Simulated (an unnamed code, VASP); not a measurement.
# Cross-check of SnO2 between VASP and the unnamed code, part 2 of 2

Aim: how closely do two programs agree when they are given the same cell, functional and k mesh? The cell is taken from a series of runs on this material, whose earlier steps may have relaxed, scaled, displaced or heated it; both programs get it as it stands.

VASP 6.6.1 and the unnamed code.

So far. Step 3 (VASP: single point, LDA, pair 1): The run ends at a pressure of -8.46 GPa, with forces up to 0.060 eV/Å.

**5. VASP: single point, LDA, pair 2**

Level of this step: LDA; plane waves and PAW (Sn_d, O) (VASP).

A single point takes one fixed geometry, so differences don't come from the geometry; what else differs is listed under the comparison. The cell compared in this pair holds 189.46 Å³, against 195.18 Å³ for the pair before.

INCAR

```
SYSTEM = SnO2
PREC = Accurate
ENCUT = 600
EDIFF = 1E-06
NELM = 120
ISMEAR = -1
SIGMA = 0.02
LREAL = .FALSE.
ALGO = Normal
GGA = PW92
NBANDS = 64
LORBIT = 11
LWAVE = .FALSE.
LCHARG = .FALSE.
ISIF = 2
LASPH = .TRUE.
GGA_COMPAT = .FALSE.
EFERMI = MIDGAP
KPAR = 2
```

POSCAR

```
SnO2
1.0
   -5.4539096500      5.3733100000      1.6162330000
    5.4539096500     -5.3733100000      1.6162330000
    5.4539096500      5.3733100000     -1.6162330000
Sn O
4 8
Direct
    0.3470918588      0.1622197959      0.5093116547
    0.8354795346      0.3489673406      0.1844468752
    0.1645204654      0.6510326594      0.8155531248
    0.6529081412      0.8377802041      0.4906883453
    0.1626759058      0.4609493614      0.6236252672
    0.5396284334      0.1575762879      0.6972047213
    0.4603715666      0.8424237121      0.3027952787
    0.8373240942      0.5390506386      0.3763747328
    0.8422378922      0.7818652332      0.6241031254
    0.2145335535      0.8399505514      0.0544841049
    0.1577621078      0.2181347668      0.3758968746
    0.7854664465      0.1600494486      0.9455158951
```

KPOINTS

```
Automatic mesh
0
Gamma
8 8 8
0 0 0
```

The projector-augmented-wave data sets are Sn_d and O (LDA family, release 64).

Run with:

```
mpirun -np 2 vasp_std
```

Numbers of over 12 decimals in the logs are rounded to 6 here.

The program printed:

```text
[banner, memory and clock lines left out]
running    2 mpi-ranks, on    1 nodes
[...]
[... a notice as in an earlier step ...]

 LDA part: xc-table for (Slater(with rela. corr.)+PW92), standard interpolation
 POSCAR, INCAR and KPOINTS ok, starting setup
[...]
entering main loop
       N       E                     dE             d eps       ncg     rms          rms(c)
DAV:   1     0.166008597572E+04    0.16601E+04   -0.53167E+04 22360   0.257E+03
DAV:   2     0.263854808408E+03   -0.13962E+04   -0.13257E+04 20680   0.807E+02
DAV:   3    -0.653324982916E+02   -0.32919E+03   -0.32226E+03 21224   0.285E+02
DAV:   4    -0.944203581056E+02   -0.29088E+02   -0.28773E+02 23768   0.935E+01
[...]
DAV:  13    -0.831127495639E+02   -0.51727E-05   -0.46500E-05 27752   0.438E-02    0.769E-03
DAV:  14    -0.831127511401E+02   -0.15762E-05   -0.27266E-06 17080   0.129E-02    0.490E-03
DAV:  15    -0.831127517032E+02   -0.56308E-06   -0.31832E-06 17312   0.128E-02
   1 F= -.83112752E+02 E0= -.83112752E+02  d E =-.498960E-19
```

Parts of OUTCAR (step 5):

```text
  Total       -6.4236982     -5.7395468     -8.2868453     -0.0531706      0.0000000      0.0000000
  in kB      -54.3227705    -48.5371626    -70.0786968     -0.4496438      0.0000000      0.0000000
  external PRESSURE =     -57.6462100 kB  Pullay stress =       0.0000000 kB

 POSITION                                       TOTAL-FORCE (eV/Angst)
 -----------------------------------------------------------------------------------
      1.76946      3.73006      0.00000        -0.017820      0.008844     -0.000000
     -1.64744      3.60527      1.61623        -0.002032      0.013637      0.000000
      7.10135      1.76804      0.00000         0.002032     -0.013637     -0.000000
      3.68445      1.64325      1.61623         0.017820     -0.008844      0.000000
      5.02795      1.74822      0.00000         0.006065     -0.003870      0.000000
      1.71881      5.79918      0.00000        -0.008360     -0.018793     -0.000000
      3.73510     -0.42587      1.61623         0.008360      0.018793      0.000000
      0.42596      3.62509      1.61623        -0.006065      0.003870      0.000000
      3.07454      3.67790      1.61623         0.052206      0.036915     -0.000000
      3.70812     -3.06780      1.61623         0.033422     -0.063525     -0.000000
      2.37937      1.69541     -0.00000        -0.052206     -0.036915      0.000000
      1.74579      8.44111      0.00000        -0.033422      0.063525      0.000000
 -----------------------------------------------------------------------------------
    total drift:                               -0.000000      0.000000     -0.000000

  FREE ENERGIE OF THE ION-ELECTRON SYSTEM (eV)
  ---------------------------------------------------
  free  energy   TOTEN  =       -83.1127517032 eV

  energy  without entropy=      -83.1127517032  energy(sigma->0) =      -83.11275170

[... 3 further parts left out ...]
[key lines of the parts left out:]
E-fermi :   2.9451
```

The run ends at a pressure of -5.76 GPa, with forces up to 0.072 eV/Å.

**6. The unnamed code: single point, LDA, pair 2**

The same cell, functional (in two slightly different forms), mesh and smearing now go to the unnamed code, which takes its cutoff from its data sets.

The cell is taken from a series of runs on this material, whose earlier steps may have relaxed, scaled, displaced or heated it; both programs get it as it stands.

input.yaml

```yaml
crystal:
  lattice:
    - [-5.45390965, 5.37331, 1.616233]
    - [5.45390965, -5.37331, 1.616233]
    - [5.45390965, 5.37331, -1.616233]
  atoms:
    - { symbol: Sn, position: [0.3470918588, 0.1622197959, 0.5093116547] }
    - { symbol: Sn, position: [0.8354795345, 0.3489673406, 0.1844468752] }
    - { symbol: Sn, position: [0.1645204655, 0.6510326594, 0.8155531248] }
    - { symbol: Sn, position: [0.6529081412, 0.8377802041, 0.4906883453] }
    - { symbol: O, position: [0.1626759058, 0.4609493614, 0.6236252672] }
    - { symbol: O, position: [0.5396284334, 0.1575762879, 0.6972047213] }
    - { symbol: O, position: [0.4603715666, 0.8424237121, 0.3027952787] }
    - { symbol: O, position: [0.8373240942, 0.5390506386, 0.3763747328] }
    - { symbol: O, position: [0.8422378922, 0.7818652333, 0.6241031254] }
    - { symbol: O, position: [0.2145335535, 0.8399505514, 0.0544841049] }
    - { symbol: O, position: [0.1577621078, 0.2181347667, 0.3758968746] }
    - { symbol: O, position: [0.7854664465, 0.1600494486, 0.9455158951] }
kpoints:
  mp_grid: { grid: [8, 8, 8] }
  band_path:
    path:
      - [0.0, 0.0, 0.0]
      - [-0.5, 0.5, 0.0]
      - [-0.5, 0.5, 0.5]
      - [-0.27261852, -0.27261852, 0.27261852]
      - [-0.72738148, 0.27261852, 0.72738148]
      - [-0.75, 0.25, 0.25]
      - [-0.5, 0.0, 0.5]
      - [-0.522738148, 0.477261852, 0.522738148]
      - [-0.05, 0.05, 0.0]
    npoints: 1
hamiltonian:
  xc: lda
  pseudopotentials: { kind: paw, paw: { folder: soft_1 }, xc_functional: pbe }
scf:
  occupations: { method: fermi_dirac, width: 0.02 }
  n_extra_bands: 8
output:
  eigenvalues: true
  forces: true
  stress: true
```

Run with:

```
dft run input.yaml --threads 2 --pin off --max-ram 92160MiB --backend cuda --events-out ev --progress --plain --runs-dir out --devices 1 --max-vram 13GiB
```

The program printed:

```text
[...]
GPUs: using 1 of 1 available (devices: 1).
[...]
GPU FFT provider: cuFFT
GPU libraries: cuBLAS 13.8.2, cuFFT 12.4.0, cuSOLVER 12.3.4
Crystal: 12 atoms, lattice volume = 189.458 Å³
Basis set: ecut = 420 eV, 3727 PW (Γ), FFT grids on a1+a2, a2, a3
Bands: 60, of which v1, the nominal top of the filled ones, is band 52 counted from 1 (51 counted from 0)
[...]
k-point 0: bands = [... 48 lower, 4.1244, 4.3870, 4.4206, 4.4311, 6.2319, 9.1960, 9.2179, 9.5783, ... 4 higher]
  k-point 1: bands = [... 48 lower, 4.1207, 4.3018, 4.4263, 4.5042, 6.3510, 9.0121, 9.2373, 9.6936, ... 4 higher]
  k-point 2: bands = [... 48 lower, 4.1095, 4.2063, 4.4284, 4.5782, 6.6544, 8.6604, 9.2988, 9.8356, ... 4 higher]
  k-point 149: bands = [... 48 lower, 4.0695, 4.0828, 4.4691, 4.6907, 8.1819, 8.1913, 8.4558, 9.9609, ... 4 higher]
[key lines of the parts left out:]
SCF converged after 11 iterations
Free energy (F): -27959.528747 eV
Fermi energy:    5.494258 eV
P = ⅓ Tr σ = -6.3611 GPa (-63.611 kbar)
```

The job ended after 25 s (1 × NVIDIA H100 80GB HBM3 (shared by up to 6 runs) with 2 threads of AMD EPYC 7R13 (Zen 3), shared host; peak memory 0.97 GiB).

**7. Side by side**

Compared:

```csv
quantity,unnamed code,VASP,difference
pressure (GPa),-6.36,-5.76,-0.60
gap on the k mesh (eV),1.541,1.546,-0.005
```

Forces on 7 of the 12 atoms, those with the largest forces and the largest differences (eV/Å; atoms numbered as in POSCAR):

```csv
atom,"unnamed code x, y, z","VASP x, y, z"
Sn1,"0.000, 0.008, 0.000","-0.018, 0.009, 0.000"
O6,"-0.002, -0.009, 0.000","-0.008, -0.019, 0.000"
O7,"0.002, 0.009, 0.000","0.008, 0.019, 0.000"
O9,"-0.005, 0.001, 0.000","0.052, 0.037, 0.000"
O10,"0.001, -0.005, 0.000","0.033, -0.064, 0.000"
O11,"0.005, -0.001, 0.000","-0.052, -0.037, 0.000"
O12,"-0.001, 0.005, 0.000","-0.033, 0.064, 0.000"
```

The forces differ by 23 meV/Å r.m.s., where the r.m.s. force is 0.004 eV/Å in the unnamed code and 0.024 eV/Å in VASP: the atoms lie near their places of rest in the unnamed code, so a percentage would say little (all taken over all components). A gap on the mesh is an upper bound, since the band edges may lie between its points.

**8. What came out**

* r.m.s. force difference (single point, LDA, pair 1): 21 meV/Å
* difference in pressure (single point, LDA, pair 1): -0.53 GPa
* r.m.s. force difference (single point, LDA, pair 2): 23 meV/Å
* difference in pressure (single point, LDA, pair 2): -0.60 GPa

The r.m.s. force difference is 23 meV/Å (single point, LDA, pair 2), beyond the 12 meV/Å picked in this series as the mark of a large difference. What causes the difference of the single point, LDA, pair 1 pair stays open here. What causes the difference of the single point, LDA, pair 2 pair stays open here. 1 further pair of this series is not shown here. How closely two codes agree says nothing of how well the functional describes the real material.

[Lines on the potential files, build, host, timing and source positions are cut from VASP's logs without a mark.]

[Logs are printed without paths, hosts, clocks, repeated set-up lines and the standing remarks that a program may print on its own settings, such as how far it seeks lower states.]

[Hosts, paths, dates, database ids (printed as entryN), source tags and the programs' standing remarks are cut or masked in the printed files.]

[VASP runs that did not converge can be left out without a line of their own.]
